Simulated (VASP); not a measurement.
# TePd (P1) in VASP: notebook, part 2 of 2

VASP 6.6.1. Earlier steps stand in the parts before.

## 3. Single point, PBEsol

INCAR reads:

```
SYSTEM = TePd
  ALGO = Normal
  EDIFF = 1E-6
  ENCUT = 500
  GGA = PS
  GGA_COMPAT = .FALSE.
  ISIF = 2
  ISMEAR = -1
  LASPH = .TRUE.
  LCHARG = .FALSE.
  LREAL = .FALSE.
  LWAVE = .FALSE.
  NBANDS = 24
  NELM = 120
  PREC = Accurate
  SIGMA = 0.02
```

KPOINTS reads:

```
k-points
0
G
  3 3 2
  0 0 0
```

POSCAR reads:

```
TePd
1.0
    4.1521000000      0.0000000000      0.0000000000
   -2.0760500000      3.5958240000      0.0000000000
    0.0000000000      0.0000000000      5.6719000000
Te Pd
2 2
Direct
    0.3765306261      0.7114033589      0.2591749330
    0.6704737062      0.3158553780      0.7391572392
    0.0014130565     -0.0208421921     -0.0006644414
    0.0175940679      0.0137535676      0.5035358301
```

Potentials or basis: VASP PAW PBE potentials, release 64 (Te, Pd).

Run with:

```sh
> cat potpaw_PBE.64/Te/POTCAR potpaw_PBE.64/Pd/POTCAR > POTCAR
> mpirun -np 1 vasp_std > vasp.out
```

OUTCAR:

```text
SYSTEM = TePd
   EDIFF = 1E-6
   ENCUT = 500
   GGA = PS
   ISIF = 2
   ISMEAR = -1
   LASPH = .TRUE.
   LREAL = .FALSE.
   NELM = 120
   PREC = Accurate

 ion  position               nearest neighbor table
   1  0.377  0.711  0.259-   4 2.69   3 2.69   3 2.75   4 2.75   4 2.87   3 3.02   2 3.48   2 3.66

   2  0.670  0.316  0.739-   4 2.69   4 2.70   3 2.80   3 2.82   3 2.82   4 2.84   1 3.48   1 3.66

   3  0.001  0.979  0.999-   1 2.69   1 2.75   2 2.80   4 2.81   2 2.82   2 2.82   4 2.86   1 3.02

   4  0.018  0.014  0.504-   1 2.69   2 2.69   2 2.70   1 2.75   3 2.81   2 2.84   3 2.86   1 2.87

  LATTYP: Found a hexagonal cell.
 ALAT       =     4.1521000000
 C/A-ratio  =     1.3660316466

  Lattice vectors:

 A1 = (   4.1521000000,   0.0000000000,   0.0000000000)
 A2 = (  -2.0760500000,   3.5958240000,   0.0000000000)
 A3 = (   0.0000000000,   0.0000000000,   5.6719000000)

Analysis of symmetry for initial positions (statically):
=====================================================================
 Subroutine PRICEL returns:
 Original cell was already a primitive cell.

 Routine SETGRP: Setting up the symmetry group for a
 hexagonal supercell.

 Subroutine GETGRP returns: Found  1 space group operations
 (whereof  1 operations were pure point group operations)
 out of a pool of 24 trial point group operations.

The static configuration has the point symmetry C_1 .

Analysis of symmetry for dynamics (positions and initial velocities):
=====================================================================
 Subroutine PRICEL returns:
 Original cell was already a primitive cell.

 Routine SETGRP: Setting up the symmetry group for a
 hexagonal supercell.

 Subroutine GETGRP returns: Found  1 space group operations
 (whereof  1 operations were pure point group operations)
 out of a pool of 24 trial point group operations.

[... 105 lines left out ...]
   EFERMI_NEDOS =   21; number of points for ismear=-14 and -15
   IALGO  =     38    algorithm
   IMIX   =      4    mixing-type and parameters
     AMIX     =   0.40;   BMIX     =  1.00
     AMIX_MAG =   1.60;   BMIX_MAG =  1.00
  volume/ion in A,a.u.               =      21.17       142.87
  Fermi-wavevector in a.u.,A,eV,Ry     =   1.183568  2.236619 19.059494  1.400833
  Thomas-Fermi vector in A             =   2.319800
   LORBIT       =      0    0 simple, 1 ext, 2 COOP (PROOUT), +10 PAW based schemes
   GGA     = PS    functional components
   LHFCALC =     F    Hartree Fock is set to
   AEXX    =    0.0000 exact exchange contribution
   IVDW    =     0    specifies the selected vdW correction
   LEPSILON=     F    determine dielectric tensor
   LRPA    =     F    only Hartree local field effects (RPA)
 non-spin polarized calculation
  energy-cutoff  :      500.00
  volume of cell :       84.68
 maximum number of plane-waves:      2166
 NGX is ok and might be reduce to    30
   NGX = 15   NGY = 15   NGZ = 21

 number of electron      31.9999997 magnetization

 Free energy of the ion-electron system (eV)
  ---------------------------------------------------
  ext. energy  EPLUGINS =         0.00000000
  ---------------------------------------------------
  free energy    TOTEN  =       -20.20095142 eV

  energy without entropy =      -20.19585156  energy(sigma->0) =      -20.19840149

 E-fermi :   9.0339     XC(G=0): -11.2785

 val. band max:        8.8606387663   @ k =  -0.3333   0.3333   0.5000
 cond. band min:       9.0447483172   @ k =   0.3333  -0.0000   0.5000
 fundamental gap:      0.1841095509
 Fermi energy:         9.0339200433

 k-point     1 :       0.0000    0.0000    0.0000
  band No.  band energies     occupation
      1      -4.4833      2.00000
      2      -2.0505      2.00000
      3       2.4506      2.00000
      4       3.4260      2.00000
      5       3.7309      2.00000
      6       4.5195      2.00000
[... 259 lines left out ...]
     23      16.8858      0.00000
     24      17.0915      0.00000

------------------------ aborting loop because EDIFF is reached ----------------------------------------

  FORCE on cell =-STRESS in cart. coord.  units (eV):
  Direction    XX          YY          ZZ          XY          YZ          ZX
  --------------------------------------------------------------------------------------
  -------------------------------------------------------------------------------------
  Total        0.4663921      1.0542259     -0.8435676      0.0232404      0.2609161      0.1421880
  in kB        8.8240293     19.9457083    -15.9601034      0.4397035      4.9364725      2.6901638
  external PRESSURE =       4.2698781 kB  Pullay stress =       0.0000000 kB

 VOLUME and BASIS-vectors are now :
 -----------------------------------------------------------------------------
  energy-cutoff  :      500.00
  volume of cell :       84.68
      direct lattice vectors                 reciprocal lattice vectors
     4.152100000  0.000000000  0.000000000     0.240841984  0.139050187  0.000000000
    -2.076050000  3.595824000  0.000000000     0.000000000  0.278100374  0.000000000
     0.000000000  0.000000000  5.671900000     0.000000000  0.000000000  0.176307763

 POSITION                                       TOTAL-FORCE (eV/Angst)
 -----------------------------------------------------------------------------------
      0.08648      2.55808      1.47001        -0.100201     -0.133198      0.213124
      2.12814      1.13576      4.19243        -0.009947      0.148567      0.000356
     -2.02691      3.52088      5.66813         0.015639      0.123409     -0.080382
      0.04450      0.04946      2.85600         0.094509     -0.138779     -0.133098
 -----------------------------------------------------------------------------------
    total drift:                                0.000200      0.000042      0.000126

  FREE ENERGIE OF THE ION-ELECTRON SYSTEM (eV)
  ---------------------------------------------------
  free  energy   TOTEN  =       -20.2009514198 eV

  energy  without entropy=      -20.1958515582  energy(sigma->0) =      -20.19840149
```

OSZICAR:

```text
N       E                     dE             d eps       ncg     rms          rms(c)
DAV:   1     0.161629278817E+03    0.16163E+03   -0.13530E+04   480   0.114E+03
DAV:   2    -0.143261326439E+02   -0.17596E+03   -0.16462E+03   576   0.237E+02
DAV:   3    -0.204462556494E+02   -0.61201E+01   -0.60654E+01   600   0.450E+01
DAV:   4    -0.205258041884E+02   -0.79549E-01   -0.79537E-01   576   0.539E+00
DAV:   5    -0.205277402130E+02   -0.19360E-02   -0.19360E-02   640   0.817E-01    0.164E+01
DAV:   6    -0.202931063835E+02    0.23463E+00   -0.75341E-01   520   0.832E+00    0.969E+00
DAV:   7    -0.202920813792E+02    0.10250E-02   -0.39998E-01   536   0.880E+00    0.377E+00
DAV:   8    -0.202341759497E+02    0.57905E-01   -0.29817E-01   520   0.932E+00    0.193E+00
DAV:   9    -0.202020638539E+02    0.32112E-01   -0.59683E-02   520   0.382E+00    0.759E-01
DAV:  10    -0.202015467897E+02    0.51706E-03   -0.44184E-03   568   0.434E-01    0.392E-01
DAV:  11    -0.202009763574E+02    0.57043E-03   -0.25333E-03   576   0.390E-01    0.125E-01
DAV:  12    -0.202009520025E+02    0.24355E-04   -0.94453E-05   568   0.927E-02    0.712E-02
DAV:  13    -0.202009514198E+02    0.58269E-06   -0.87784E-06   600   0.180E-02
   1 F= -.20200951E+02 E0= -.20198401E+02  d E =-.509986E-02
```

stdout:

```text
POSCAR found type information on POSCAR TePd
 POSCAR found :  2 types and       4 ions
 scaLAPACK will be used
 -----------------------------------------------------------------------------
|                                                                             |
|                                                                             |
|     You enforced a specific xc type in the INCAR file but a different       |
|     I HOPE YOU KNOW WHAT YOU ARE DOING!                                     |
|                                                                             |
 -----------------------------------------------------------------------------

 LDA part: xc-table for (Slater+PW92), standard interpolation
 POSCAR, INCAR and KPOINTS ok, starting setup
 FFT: planning ... GRIDC
 FFT: planning ... GRID_SOFT
 FFT: planning ... GRID
 WAVECAR not read
 entering main loop
```

Run time: 13 s. Hardware: 1 thread of AMD EPYC 9R45 (Zen 5), shared host; peak memory 0.16 GiB.

Results:

```
Free energy            : -20.2010 eV
Pressure               : 0.4 GPa
Largest force          : 0.271 eV/Å
Band gap on the k mesh : zero (bands 16 and 17 overlap by 1.24 eV)
```

Forces on the atoms (eV/Å):
```
Te  -0.100 -0.133  0.213
Te  -0.010  0.149  0.000
Pd   0.016  0.123 -0.080
Pd   0.095 -0.139 -0.133
```

Caveat: the k points lie up to 0.58 Å⁻¹ apart, too coarse for converged energies and pressures of a metal; the PAW data sets were made with another functional, which shifts forces and pressure a little; spin-orbit coupling is left out, which moves the levels of the heavy elements.
